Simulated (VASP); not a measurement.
# MnPt3 (P4/mmm) in VASP: notebook

MnPt3 is run at these levels: PBEsol; tasks: single point.

Program: VASP 6.6.1. These are calculated values, not measurements. Logs are shortened: lines on timing, memory, paths and dates and some standing lists are left out, and cuts for length are marked.

## (1) The cell of the first run

It takes space group P4/mmm (No. 123, tetragonal). The conventional cell has a = 3.757 Å, b = 3.757 Å, c = 3.989 Å, α = 90.00°, β = 90.00°, γ = 90.00°. Mn (site symmetry 4/mmm) has 12 Pt at 2.66 to 2.74 Å within 3.5 Å. Within 3.5 Å of Pt (site symmetry mmm) lie 8 Pt at 2.66 to 2.74 Å and 4 Mn at 2.74 Å. Within 3.5 Å of Pt (site symmetry 4/mmm) lie 4 Mn at 2.66 Å and 8 Pt at 2.74 Å.

## (2) Single point, PBEsol, collinear spin, ferromagnetic start (strain -0.030 along x and y, +0.030 along z)

Contents of INCAR:

```
ALGO = Normal ; EDIFF = 1E-6
ENCUT = 520 ; GGA = PS
ISIF = 2 ; ISMEAR = 0
ISPIN = 2 ; LASPH = True
LCHARG = False ; LMAXMIX = 4
LORBIT = 11 ; LREAL = False
LWAVE = False ; MAGMOM = 4.07 0.17 0.17 0.17
NBANDS = 34 ; NELM = 150
PREC = Accurate ; SIGMA = 0.15
```

Contents of KPOINTS:

```
k-points
0
Gamma
  12 12 12
```

Contents of POSCAR:

```
MnPt3
1.0
    3.7568791464      0.0000000000      0.0000000000
    0.0000000000      3.7568791464      0.0000000000
    0.0000000000      0.0000000000      3.9892634236
Mn Pt
1 3
Direct
    0.0000000000      0.0000000000      0.0000000000
    0.0000000000      0.5000000000      0.5000000000
    0.5000000000      0.0000000000      0.5000000000
    0.5000000000      0.5000000000      0.0000000000
```

Potentials or basis: VASP PAW PBE potentials, release 64 (Mn_pv, Pt).

Started as:

```sh
> cat potpaw_PBE.64/Mn_pv/POTCAR potpaw_PBE.64/Pt/POTCAR > POTCAR
> mpirun -np 1 vasp_std > vasp.out
```

OUTCAR:

```text
EDIFF = 1E-6
   ENCUT = 520
   GGA = PS
   ISIF = 2
   ISMEAR = 0
   ISPIN = 2
   LASPH = True
   LORBIT = 11
   LREAL = False
   NELM = 150
   PREC = Accurate

 ion  position               nearest neighbor table
   1  0.000  0.000  0.000-   4 2.66   4 2.66   4 2.66   4 2.66   3 2.74   2 2.74   3 2.74   2 2.74
                             3 2.74   2 2.74   3 2.74   2 2.74
   2  0.000  0.500  0.500-   3 2.66   3 2.66   3 2.66   3 2.66   4 2.74   1 2.74   1 2.74   1 2.74
                             4 2.74   4 2.74   4 2.74   1 2.74
   3  0.500  0.000  0.500-   2 2.66   2 2.66   2 2.66   2 2.66   4 2.74   1 2.74   4 2.74   4 2.74
                             1 2.74   4 2.74   1 2.74   1 2.74
   4  0.500  0.500  0.000-   1 2.66   1 2.66   1 2.66   1 2.66   3 2.74   2 2.74   3 2.74   3 2.74
                             3 2.74   2 2.74   2 2.74   2 2.74

  LATTYP: Found a simple tetragonal cell.
 ALAT       =     3.7568791464
 C/A-ratio  =     1.0618556701

  Lattice vectors:

 A1 = (   3.7568791464,   0.0000000000,   0.0000000000)
 A2 = (   0.0000000000,   3.7568791464,   0.0000000000)
 A3 = (   0.0000000000,   0.0000000000,   3.9892634236)

Analysis of symmetry for initial positions (statically):
=====================================================================
 Subroutine PRICEL returns:
 Original cell was already a primitive cell.

 Routine SETGRP: Setting up the symmetry group for a
 simple tetragonal supercell.

 Subroutine GETGRP returns: Found 16 space group operations
 (whereof 16 operations were pure point group operations)
 out of a pool of 16 trial point group operations.

The static configuration has the point symmetry D_4h.

Analysis of symmetry for dynamics (positions and initial velocities):
=====================================================================
 Subroutine PRICEL returns:
 Original cell was already a primitive cell.

 Routine SETGRP: Setting up the symmetry group for a
 simple tetragonal supercell.

 Subroutine GETGRP returns: Found 16 space group operations
 (whereof 16 operations were pure point group operations)
 out of a pool of 16 trial point group operations.

The dynamic configuration has the point symmetry D_4h.

Analysis of structural, dynamic, and magnetic symmetry:
=====================================================================
 Subroutine PRICEL returns:
 Original cell was already a primitive cell.

 Routine SETGRP: Setting up the symmetry group for a
 simple tetragonal supercell.

 Subroutine GETGRP returns: Found 16 space group operations
 (whereof 16 operations were pure point group operations)
[... 136 lines left out ...]
   LRPA    =     F    only Hartree local field effects (RPA)
 spin polarized calculation
 Gauss-broadening in eV      SIGMA  =   0.15
  energy-cutoff  :      520.00
  volume of cell :       56.31
 maximum number of plane-waves:      1534
 NGX is ok and might be reduce to    28
   NGX = 13   NGY = 13   NGZ = 15

 number of electron      43.0000037 magnetization       4.1533835

 Free energy of the ion-electron system (eV)
  ---------------------------------------------------
  ext. energy  EPLUGINS =         0.00000000
  ---------------------------------------------------
  free energy    TOTEN  =       -31.75133941 eV

  energy without entropy =      -31.71885021  energy(sigma->0) =      -31.73509481

 E-fermi :  11.1798     XC(G=0): -13.6633

 val. band max:       11.1770376380   @ k =   0.2500   0.1667   0.0000
 cond. band min:      11.1831811684   @ k =   0.2500   0.0000   0.1667
 fundamental gap:      0.0061435304
 Fermi energy:        11.1797522335

 spin component 1

 k-point     1 :       0.0000    0.0000    0.0000
  band No.  band energies     occupation
      1     -38.4466      1.00000
      2     -38.4445      1.00000
      3     -38.4445      1.00000
      4       0.8348      1.00000
      5       3.6271      1.00000
      6       4.2414      1.00000
[... 853 lines left out ...]
     32      22.5866      0.00000
     33      24.3382      0.00000

 [... further k-points ...]

 spin component 2

 k-point     1 :       0.0000    0.0000    0.0000
  band No.  band energies     occupation
      1     -34.6085      1.00000
      2     -34.6085      1.00000
      3     -34.5822      1.00000
      4       0.9744      1.00000
      5       3.7738      1.00000
      6       4.5788      1.00000
[... 853 lines left out ...]
     32      22.9614      0.00000
     33      24.7481      0.00000

 [... further k-points ...]

 [bands above 33 left out]

------------------------ aborting loop because EDIFF is reached ----------------------------------------

  FORCE on cell =-STRESS in cart. coord.  units (eV):
  Direction    XX          YY          ZZ          XY          YZ          ZX
  --------------------------------------------------------------------------------------
  -------------------------------------------------------------------------------------
  Total        4.4039352      4.4039352      0.4394580      0.0000000     -0.0000000      0.0000000
  in kB      125.3153689    125.3153689     12.5049160      0.0000000     -0.0000000      0.0000000
  external PRESSURE =      87.7118846 kB  Pullay stress =       0.0000000 kB

 VOLUME and BASIS-vectors are now :
 -----------------------------------------------------------------------------
  energy-cutoff  :      520.00
  volume of cell :       56.31
      direct lattice vectors                 reciprocal lattice vectors
     3.756879146  0.000000000  0.000000000     0.266178379  0.000000000  0.000000000
     0.000000000  3.756879146  0.000000000     0.000000000  0.266178379  0.000000000
     0.000000000  0.000000000  3.989263424     0.000000000  0.000000000  0.250672842

 POSITION                                       TOTAL-FORCE (eV/Angst)
 -----------------------------------------------------------------------------------
      0.00000      0.00000      0.00000         0.000000      0.000000      0.000000
      0.00000      1.87844      1.99463         0.000000      0.000000      0.000000
      1.87844      0.00000      1.99463         0.000000      0.000000      0.000000
      1.87844      1.87844      0.00000         0.000000      0.000000      0.000000
 -----------------------------------------------------------------------------------
    total drift:                                0.000000      0.000000      0.000000

  FREE ENERGIE OF THE ION-ELECTRON SYSTEM (eV)
  ---------------------------------------------------
  free  energy   TOTEN  =       -31.7513394062 eV

  energy  without entropy=      -31.7188502134  energy(sigma->0) =      -31.73509481

 total charge

# of ion       s       p       d       tot
------------------------------------------
    1        0.309   6.278   4.990  11.577
    2        0.698   0.700   8.081   9.479
    3        0.698   0.700   8.081   9.479
    4        0.693   0.681   8.074   9.449
--------------------------------------------------
tot          2.398   8.360  29.227  39.984

 magnetization (x)

# of ion       s       p       d       tot
------------------------------------------
    1        0.015   0.032   3.576   3.623
    2       -0.017  -0.033   0.167   0.116
    3       -0.017  -0.033   0.167   0.116
    4       -0.018  -0.025   0.206   0.162
--------------------------------------------------
tot         -0.037  -0.059   4.115   4.018
```

Run time: 19 min. Hardware: 1 thread of Oxide Virtual Turin-like, shared host; peak memory 0.55 GiB.

What came out:

```
Free energy                                           : -31.7513 eV
Pressure                                              : 8.8 GPa
Net moment                                            : 4.15 μB per cell
Site moments                                          : Mn +3.62; Pt +0.12, +0.16 (each value once) μB
Valence electrons inside the program's atomic spheres : Mn 11.58; Pt 9.48, 9.45 (each value once)
```

Caveat: the cell differs from its parent crystal (strain -0.030 along x and y, +0.030 along z); the cell stands under pressure; the PAW data sets were made with another functional, which shifts forces and pressure a little; spin-orbit coupling is left out, which moves the levels of the heavy elements.

## (3) Single point, PBEsol, collinear spin, ferromagnetic start (strain +0.030 along x and y, +0.000 along z)

Contents of INCAR:

```
ALGO = Normal
EDIFF = 1E-6
ENCUT = 520
GGA = PS
ISIF = 2
ISMEAR = 0
ISPIN = 2
LASPH = T
LCHARG = F
LMAXMIX = 4
LORBIT = 11
LREAL = F
LWAVE = F
MAGMOM = 4.07 0.17 0.17 0.17
NBANDS = 34
NELM = 150
PREC = Accurate
SIGMA = 0.15
```

KPOINTS is that of step 2.

Contents of POSCAR:

```
MnPt3
1.0
    3.9892634236      0.0000000000      0.0000000000
    0.0000000000      3.9892634236      0.0000000000
    0.0000000000      0.0000000000      3.8730712850
Mn Pt
1 3
Direct
    0.0000000000      0.0000000000      0.0000000000
    0.0000000000      0.5000000000      0.5000000000
    0.5000000000      0.0000000000      0.5000000000
    0.5000000000      0.5000000000      0.0000000000
```

Potentials or basis: VASP PAW PBE potentials, release 64 (Mn_pv, Pt).

Started as:

```sh
> cat potpaw_PBE.64/Mn_pv/POTCAR potpaw_PBE.64/Pt/POTCAR > POTCAR
> mpirun -np 1 vasp_std > vasp.out
```

Run time: 9.5 min. Hardware: 1 thread of Oxide Virtual Turin-like, shared host; peak memory 0.6 GiB.

Results (log left out):

- Free energy: -31.7078 eV
- Pressure: -12.8 GPa
- Net moment: 4.23 μB per cell
- Site moments: Mn +3.78; Pt +0.11, +0.09 (each value once) μB
- Valence electrons inside the program's atomic spheres: Mn 11.44; Pt 9.24

Stress tensor (GPa, compression positive):
```
-13.94   0.00   0.00
  0.00 -13.94   0.00
  0.00   0.00 -10.50
```

Levels at points of the mesh, in eV from the Fermi level:
Spin up:
| k point | band 22 | band 23 | band 24 | band 25 | band 26 | band 27 |
| --- | --- | --- | --- | --- | --- | --- |
| (0.00, 0.00, 0.00) | 0.38 | 0.61 | 0.61 | 1.59 | 1.59 | 2.15 |
| (0.50, 0.00, 0.00) | -1.10 | -0.66 | -0.20 | 0.61 | 7.11 | 7.36 |
| (0.50, 0.50, 0.00) | -1.64 | -1.50 | 0.50 | 1.36 | 1.67 | 1.67 |
| (0.00, 0.00, 0.50) | -1.19 | -0.83 | -0.34 | 0.39 | 6.92 | 7.09 |
| (0.50, 0.00, 0.50) | -1.56 | -1.39 | 0.70 | 1.52 | 1.95 | 1.95 |
| (0.50, 0.50, 0.50) | -0.42 | -0.35 | -0.23 | 0.08 | 0.08 | 0.21 |
Spin down:
| k point | band 15 | band 16 | band 17 | band 18 | band 19 | band 20 | band 21 | band 22 | band 23 | band 24 |
| --- | --- | --- | --- | --- | --- | --- | --- | --- | --- | --- |
| (0.00, 0.00, 0.00) | -0.72 | 0.22 | 0.52 | 0.73 | 0.73 | 1.81 | 1.81 | 2.15 | 2.22 | 2.38 |
| (0.50, 0.00, 0.00) | -2.37 | -1.82 | -1.73 | -1.71 | -0.57 | 0.73 | 1.04 | 1.06 | 1.50 | 1.80 |
| (0.50, 0.50, 0.00) | -2.32 | -2.31 | -2.31 | -1.57 | -1.42 | -1.04 | 1.30 | 1.30 | 1.54 | 1.82 |
| (0.00, 0.00, 0.50) | -2.18 | -1.91 | -1.91 | -1.63 | -0.73 | 0.52 | 0.95 | 0.95 | 1.63 | 1.69 |
| (0.50, 0.00, 0.50) | -2.23 | -2.22 | -2.21 | -1.45 | -1.31 | -1.02 | 1.31 | 1.37 | 1.61 | 2.09 |
| (0.50, 0.50, 0.50) | -1.72 | -0.28 | -0.22 | -0.21 | -0.21 | 0.19 | 0.19 | 0.32 | 1.91 | 1.91 |

Caveat: the cell differs from its parent crystal (strain +0.030 along x and y, +0.000 along z); the cell stands under tension; the PAW data sets were made with another functional, which shifts forces and pressure a little; spin-orbit coupling is left out, which moves the levels of the heavy elements.

## (4) Single point, PBEsol, collinear spin, ferromagnetic start (strain +0.030 along x and y, -0.030 along z)

Contents of INCAR:

```
SYSTEM = MnPt3
ALGO = Normal
EDIFF = 1E-6
ENCUT = 520
GGA = PS
ISIF = 2
ISMEAR = 0
ISPIN = 2
LASPH = .TRUE.
LCHARG = .TRUE.
LELF = .TRUE.
LMAXMIX = 4
LORBIT = 11
LREAL = .FALSE.
LVHAR = .TRUE.
LWAVE = .FALSE.
MAGMOM = 4.07 0.17 0.17 0.17
NBANDS = 34
NELM = 150
PREC = Accurate
SIGMA = 0.15
```

Contents of KPOINTS:

```
k-points
0
G
  12 12 12
  0 0 0
```

POSCAR: that of step 3 with these lines changed.

```diff
@@ -4,3 +4,3 @@
     0.0000000000      3.9892634236      0.0000000000
-    0.0000000000      0.0000000000      3.8730712850
+    0.0000000000      0.0000000000      3.7568791464
 Mn Pt
```

Started as:

```sh
> cat potpaw_PBE.64/Mn_pv/POTCAR potpaw_PBE.64/Pt/POTCAR > POTCAR
> mpirun -np 1 vasp_std > vasp.out
```

It took 20 min on 1 thread of Oxide Virtual Turin-like, shared host; peak memory 0.58 GiB.

It converged, with:

- Free energy: -31.7786 eV
- Pressure: -6.5 GPa
- Net moment: 4.22 μB per cell
- Site moments: Mn +3.74; Pt +0.13, +0.08 (each value once) μB
- Valence electrons inside the program's atomic spheres: Mn 11.48; Pt 9.31, 9.32 (each value once)

Stress tensor (GPa, compression positive):
```
-8.89  0.00  0.00
 0.00 -8.89  0.00
 0.00  0.00 -1.75
```

Levels at points of the mesh, in eV from the Fermi level:
Spin up:
| k point | band 21 | band 22 | band 23 | band 24 | band 25 | band 26 | band 27 | band 28 |
| --- | --- | --- | --- | --- | --- | --- | --- | --- |
| (0.00, 0.00, 0.00) | 0.10 | 0.25 | 0.73 | 0.73 | 1.37 | 1.37 | 2.56 | 7.70 |
| (0.50, 0.00, 0.00) | -1.77 | -1.08 | -0.66 | -0.11 | 0.72 | 7.00 | 7.47 | 7.57 |
| (0.50, 0.50, 0.00) | -1.70 | -1.70 | -1.64 | 0.43 | 1.31 | 1.55 | 1.55 | 11.03 |
| (0.00, 0.00, 0.50) | -1.70 | -1.25 | -0.99 | -0.40 | 0.26 | 6.84 | 7.09 | 7.54 |
| (0.50, 0.00, 0.50) | -1.59 | -1.57 | -1.43 | 0.86 | 1.65 | 2.13 | 2.13 | 10.19 |
| (0.50, 0.50, 0.50) | -0.38 | -0.38 | -0.32 | -0.27 | 0.08 | 0.08 | 0.33 | 5.18 |
Spin down:
| k point | band 17 | band 18 | band 19 | band 20 | band 21 | band 22 |
| --- | --- | --- | --- | --- | --- | --- |
| (0.00, 0.00, 0.00) | 0.41 | 0.84 | 0.84 | 1.59 | 1.59 | 2.12 |
| (0.50, 0.00, 0.00) | -1.82 | -1.71 | -0.56 | 0.84 | 1.00 | 1.05 |
| (0.50, 0.50, 0.00) | -2.48 | -1.73 | -1.54 | -1.17 | 1.21 | 1.21 |
| (0.00, 0.00, 0.50) | -2.09 | -1.63 | -0.88 | 0.42 | 0.80 | 0.80 |
| (0.50, 0.00, 0.50) | -2.22 | -1.48 | -1.34 | -1.14 | 1.24 | 1.36 |
| (0.50, 0.50, 0.50) | -0.29 | -0.29 | -0.29 | 0.15 | 0.15 | 0.45 |

Caveat: the cell differs from its parent crystal (strain +0.030 along x and y, -0.030 along z); the cell stands under tension; the PAW data sets were made with another functional, which shifts forces and pressure a little; spin-orbit coupling is left out, which moves the levels of the heavy elements.

## (5) The runs side by side

| cell | gap on the mesh (eV) | pressure (GPa) | moment (μB) |
| --- | --- | --- | --- |
| a = 3.757, b = 3.757, c = 3.989 Å, 4 atoms | none | 8.8 | 4.15 |
| a = 3.989, b = 3.989, c = 3.873 Å, 4 atoms | none | -12.8 | 4.23 |
| a = 3.989, b = 3.989, c = 3.757 Å, 4 atoms | none | -6.5 | 4.22 |

Alike in all rows: task single point; level PBEsol; potentials or basis VASP PAW PBE potentials, release 64 (Mn_pv, Pt); spin collinear, ferromagnetic start; k mesh 12 × 12 × 12; cutoff (eV) 520; smearing gaussian 0.15 eV.

Caveats: the PAW data sets were made with another functional, which shifts forces and pressure a little; spin-orbit coupling is left out, which moves the levels of the heavy elements; the cell stands under tension (at least some runs); the cell stands under pressure (at least some runs).

Absolute energies hang on the potentials; compare differences alone.
